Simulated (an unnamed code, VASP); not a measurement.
# KTaO3 in two plane-wave programs, part 2 of 3

Wanted: the spread between two codes on one cell, functional and k mesh. The cell is taken from a series of VASP runs on this material, whose earlier steps may have relaxed, scaled or displaced it; both programs get it as it stands.

VASP 6.6.1 and the unnamed code.

So far: Starting point; VASP: zone-centre phonons, PBE.

## Step 2: VASP: zone-centre phonons, PBE (continued)

Level of this step: PBE; plane waves and PAW (Ta_pv, K_sv, O) (VASP).

OUTCAR, selected parts (step 2):

```text
ion  position               nearest neighbor table
   1  0.000  0.000  0.000-   3 2.01   4 2.01   5 2.01   3 2.01   4 2.01   5 2.01   2 3.49   2 3.49
                             2 3.49   2 3.49   2 3.49   2 3.49   2 3.49   2 3.49
   2  0.500  0.500  0.500-   3 2.85   4 2.85   5 2.85   4 2.85   5 2.85   3 2.85   5 2.85   5 2.85
                             3 2.85   4 2.85   4 2.85   3 2.85   1 3.49   1 3.49   1 3.49   1 3.49
   3  0.000  0.000  0.500-   1 2.01   1 2.01   2 2.85   2 2.85   2 2.85   2 2.85
   4  0.000  0.500  0.000-   1 2.01   1 2.01   2 2.85   2 2.85   2 2.85   2 2.85
   5  0.500  0.000  0.000-   1 2.01   1 2.01   2 2.85   2 2.85   2 2.85   2 2.85

  LATTYP: Found a simple cubic cell.
 ALAT       =     4.0284645437

 Subroutine GETGRP returns: Found 48 space group operations
 (whereof 48 operations were pure point group operations)

The static configuration has the point symmetry O_h .

 Found     20 irreducible k-points:

   k-points           NKPTS =     20   k-points in BZ     NKDIM =     20   number of bands    NBANDS=     25

   dimension x,y,z NGX =    30 NGY =   30 NGZ =   30
   dimension x,y,z NGXF=    60 NGYF=   60 NGZF=   60

   ENCUT  =  520.0 eV  38.22 Ry    6.18 a.u.   7.49  7.49  7.49*2*pi/ulx,y,z

   NELECT =      38.0000    total number of electrons

 k-points in reciprocal lattice and weights: Automatic mesh
   0.00000000  0.00000000  0.00000000       0.005
   0.16666667  0.00000000  0.00000000       0.028
   0.33333333  0.00000000  0.00000000       0.028
   0.50000000  0.00000000  0.00000000       0.014
   0.16666667  0.16666667  0.00000000       0.056
   0.33333333  0.16666667  0.00000000       0.111
   0.50000000  0.16666667  0.00000000       0.056
   0.33333333  0.33333333  0.00000000       0.056
   0.50000000  0.33333333  0.00000000       0.056
[...]
0.50000000  0.50000000  0.33333333       0.028
   0.50000000  0.50000000  0.50000000       0.005

 average (electrostatic) potential at core
       1 -41.1369       2 -32.9276       3 -72.0431       4 -72.0431       5 -72.0431

  Total        0.0018952      0.0018952      0.0018952     -0.0000000     -0.0000000      0.0000000
  in kB        0.0464453      0.0464453      0.0464453     -0.0000000     -0.0000000      0.0000000
  external PRESSURE =       0.0464453 kB  Pullay stress =       0.0000000 kB

  energy-cutoff  :      520.00
  volume of cell :       65.38
      direct lattice vectors                 reciprocal lattice vectors
     4.028464544  0.000000000  0.000000000     0.248233536  0.000000000  0.000000000
     0.000000000  4.028464544  0.000000000     0.000000000  0.248233536  0.000000000
     0.000000000  0.000000000  4.028464544     0.000000000  0.000000000  0.248233536

 POSITION                                       TOTAL-FORCE (eV/Angst)
 -----------------------------------------------------------------------------------
[...]
2    -0.00000    -6.66746    -0.00000
    3    -0.00000     0.00000    -1.67106
 ion    5
    1    -6.66746     0.00000    -0.00000
    2     0.00000    -1.67106     0.00000
    3    -0.00000     0.00000    -1.67106

 Eigenvectors and eigenvalues of the dynamical matrix
 ----------------------------------------------------

   1 f  =   15.156228 THz    95.229389 2PiTHz  505.557345 cm-1    62.681094 meV
             X         Y         Z           dx          dy          dz
      0.000000  0.000000  0.000000     0.000000    0.000000    0.023017
      2.014232  2.014232  2.014232    -0.000000   -0.000000   -0.006784
      0.000000  0.000000  2.014232    -0.000000   -0.000000    0.793252
      0.000000  2.014232  0.000000    -0.000000    0.000000   -0.430218
      2.014232  0.000000  0.000000     0.000000   -0.000000   -0.430218

   2 f  =   15.156228 THz    95.229389 2PiTHz  505.557345 cm-1    62.681094 meV
             X         Y         Z           dx          dy          dz
      0.000000  0.000000  0.000000     0.013015    0.018984   -0.000000
      2.014232  2.014232  2.014232    -0.003836   -0.005595    0.000000
      0.000000  0.000000  2.014232    -0.243267   -0.354836   -0.000000
      0.000000  2.014232  0.000000    -0.243267    0.654260    0.000000
      2.014232  0.000000  0.000000     0.448545   -0.354836    0.000000

   3 f  =   15.156228 THz    95.229389 2PiTHz  505.557345 cm-1    62.681094 meV
             X         Y         Z           dx          dy          dz
      0.000000  0.000000  0.000000     0.018984   -0.013015    0.000000
      2.014232  2.014232  2.014232    -0.005595    0.003836   -0.000000
      0.000000  0.000000  2.014232    -0.354836    0.243267    0.000000
      0.000000  2.014232  0.000000    -0.354836   -0.448545   -0.000000
      2.014232  0.000000  0.000000     0.654260    0.243267    0.000000

   4 f  =    7.890448 THz    49.577150 2PiTHz  263.197029 cm-1    32.632258 meV
             X         Y         Z           dx          dy          dz
      0.000000  0.000000  0.000000    -0.000000   -0.000000    0.000000
      2.014232  2.014232  2.014232     0.000000    0.000000   -0.000000
      0.000000  0.000000  2.014232    -0.223115    0.002313   -0.000000
      0.000000  2.014232  0.000000     0.223115   -0.000000    0.670980
      2.014232  0.000000  0.000000    -0.000000   -0.002313   -0.670980

   5 f  =    7.890448 THz    49.577150 2PiTHz  263.197029 cm-1    32.632258 meV
             X         Y         Z           dx          dy          dz
      0.000000  0.000000  0.000000     0.000000    0.000000   -0.000000
      2.014232  2.014232  2.014232    -0.000000   -0.000000    0.000000
      0.000000  0.000000  2.014232     0.414382    0.556621   -0.000000
      0.000000  2.014232  0.000000    -0.414382    0.000000    0.135872
      2.014232  0.000000  0.000000     0.000000   -0.556621   -0.135872

   6 f  =    7.890448 THz    49.577150 2PiTHz  263.197029 cm-1    32.632258 meV
             X         Y         Z           dx          dy          dz
      0.000000  0.000000  0.000000     0.000000   -0.000000    0.000000
      2.014232  2.014232  2.014232    -0.000000    0.000000   -0.000000
      0.000000  0.000000  2.014232    -0.527738    0.436082   -0.000000
      0.000000  2.014232  0.000000     0.527738    0.000000   -0.176987
      2.014232  0.000000  0.000000    -0.000000   -0.436082    0.176987

   7 f  =    5.383044 THz    33.822666 2PiTHz  179.559036 cm-1    22.262473 meV
             X         Y         Z           dx          dy          dz
      0.000000  0.000000  0.000000    -0.003581   -0.002234    0.254927
      2.014232  2.014232  2.014232     0.012794    0.007983   -0.910861
      0.000000  0.000000  2.014232    -0.002626   -0.001638    0.187576
      0.000000  2.014232  0.000000    -0.002626   -0.001644    0.186931
      2.014232  0.000000  0.000000    -0.002635   -0.001638    0.186931

   8 f  =    5.383044 THz    33.822666 2PiTHz  179.559036 cm-1    22.262473 meV
             X         Y         Z           dx          dy          dz
      0.000000  0.000000  0.000000    -0.246180   -0.066218   -0.004038
      2.014232  2.014232  2.014232     0.879607    0.236598    0.014429
      0.000000  0.000000  2.014232    -0.180516   -0.048556   -0.002971
      0.000000  2.014232  0.000000    -0.180516   -0.048723   -0.002961
      2.014232  0.000000  0.000000    -0.181139   -0.048556   -0.002961

   9 f  =    5.383044 THz    33.822666 2PiTHz  179.559036 cm-1    22.262473 meV
             X         Y         Z           dx          dy          dz
      0.000000  0.000000  0.000000     0.066244   -0.246203   -0.001227
      2.014232  2.014232  2.014232    -0.236692    0.879689    0.004385
      0.000000  0.000000  2.014232     0.048575   -0.180533   -0.000903
      0.000000  2.014232  0.000000     0.048575   -0.181156   -0.000900
      2.014232  0.000000  0.000000     0.048743   -0.180533   -0.000900

  10 f  =    0.010367 THz     0.065140 2PiTHz    0.345816 cm-1     0.042876 meV
             X         Y         Z           dx          dy          dz
      0.000000  0.000000  0.000000    -0.768006    0.279065    0.113775
      2.014232  2.014232  2.014232    -0.353564    0.128472    0.052378
      0.000000  0.000000  2.014232    -0.224960    0.081742    0.033295
      0.000000  2.014232  0.000000    -0.224960    0.081666    0.033326
      2.014232  0.000000  0.000000    -0.224752    0.081742    0.033326

  11 f  =    0.010367 THz     0.065140 2PiTHz    0.345816 cm-1     0.042876 meV
             X         Y         Z           dx          dy          dz
      0.000000  0.000000  0.000000     0.102151   -0.051971    0.817018
      2.014232  2.014232  2.014232     0.047027   -0.023926    0.376127
      0.000000  0.000000  2.014232     0.029922   -0.015223    0.239095
      0.000000  2.014232  0.000000     0.029922   -0.015209    0.239316
      2.014232  0.000000  0.000000     0.029894   -0.015223    0.239316

  12 f  =    0.010367 THz     0.065140 2PiTHz    0.345816 cm-1     0.042876 meV
             X         Y         Z           dx          dy          dz
      0.000000  0.000000  0.000000     0.283526    0.774646    0.013827
      2.014232  2.014232  2.014232     0.130526    0.356621    0.006365
      0.000000  0.000000  2.014232     0.083049    0.226905    0.004046
      0.000000  2.014232  0.000000     0.083049    0.226695    0.004050
      2.014232  0.000000  0.000000     0.082972    0.226905    0.004050

  13 f/i=    2.051362 THz    12.889087 2PiTHz   68.426066 cm-1     8.483747 meV
             X         Y         Z           dx          dy          dz
      0.000000  0.000000  0.000000    -0.144201    0.461029   -0.143068
      2.014232  2.014232  2.014232     0.045978   -0.146998    0.045617
      0.000000  0.000000  2.014232     0.134728   -0.430745    0.149533
      0.000000  2.014232  0.000000     0.134728   -0.481861    0.133670
      2.014232  0.000000  0.000000     0.150716   -0.430745    0.133670

  14 f/i=    2.051362 THz    12.889087 2PiTHz   68.426066 cm-1     8.483747 meV
             X         Y         Z           dx          dy          dz
      0.000000  0.000000  0.000000     0.477015    0.158978    0.031506
      2.014232  2.014232  2.014232    -0.152096   -0.050690   -0.010046
      0.000000  0.000000  2.014232    -0.445681   -0.148535   -0.032929
      0.000000  2.014232  0.000000    -0.445681   -0.166161   -0.029436
      2.014232  0.000000  0.000000    -0.498569   -0.148535   -0.029436

  15 f/i=    2.051362 THz    12.889087 2PiTHz   68.426066 cm-1     8.483747 meV
             X         Y         Z           dx          dy          dz
      0.000000  0.000000  0.000000     0.073978   -0.126445   -0.482026
      2.014232  2.014232  2.014232    -0.023588    0.040317    0.153693
      0.000000  0.000000  2.014232    -0.069118    0.118139    0.503806
      0.000000  2.014232  0.000000    -0.069118    0.132159    0.450362
      2.014232  0.000000  0.000000    -0.077321    0.118139    0.450362

 MACROSCOPIC STATIC DIELECTRIC TENSOR IONIC CONTRIBUTION
 ------------------------------------------------------
           3.653151     0.000000     0.000000
           0.000000     3.653151     0.000000
           0.000000     0.000000     3.653151
 ------------------------------------------------------

 ELASTIC MODULI CONTR FROM IONIC RELAXATION (kBar)
 Direction    XX          YY          ZZ          XY          YZ          ZX
 --------------------------------------------------------------------------------
 XX           0.0000      0.0000      0.0000      0.0000      0.0000      0.0000
 YY           0.0000      0.0000      0.0000      0.0000      0.0000      0.0000
 ZZ           0.0000      0.0000      0.0000      0.0000      0.0000      0.0000
 XY           0.0000      0.0000      0.0000      0.0000      0.0000      0.0000
 YZ           0.0000      0.0000      0.0000      0.0000      0.0000      0.0000
 ZX           0.0000      0.0000      0.0000      0.0000      0.0000      0.0000
 --------------------------------------------------------------------------------

 PIEZOELECTRIC TENSOR IONIC CONTR  for field in x, y, z        (C/m^2)
          XX          YY          ZZ          XY          YZ          ZX
  --------------------------------------------------------------------------------
  x     0.00000     0.00000     0.00000     0.00000     0.00000     0.00000
  y     0.00000     0.00000     0.00000     0.00000     0.00000     0.00000
  z     0.00000     0.00000     0.00000     0.00000     0.00000     0.00000
```

The gap is read on the k-mesh alone, so it is an upper bound where the band edges lie off the mesh. Energies printed during the response cycles are not total energies of the cell. With imaginary modes the cell is no minimum, so the ionic parts of its dielectric, piezoelectric and elastic tensors have no meaning.

Measured cost of the runs behind these results (PBE, KTaO3, 5 atoms, k-mesh 6×6×6), on shared hosts:

| program | run | cutoff | hardware | wall time |
| --- | --- | --- | --- | --- |
| VASP | DFPT phonons and dielectric response | 520 eV | 4 MPI ranks of AMD EPYC 9R14 (Zen 4) | not given |
| unnamed code | DFPT phonons | 420 eV | 4 threads of Intel Xeon Platinum 8488C (Sapphire Rapids) | 20 s |

[end of part 2 of 3]

[Lines on the potential files, build, host, timing and source positions are cut from VASP's logs without a mark.]

[Logs are printed without paths, hosts, clocks, repeated set-up lines and the standing remarks that a program may print on its own settings, such as how far it seeks lower states.]

[Hosts, paths, dates, database ids (printed as entryN), source tags and the programs' standing remarks are cut or masked in the printed files.]
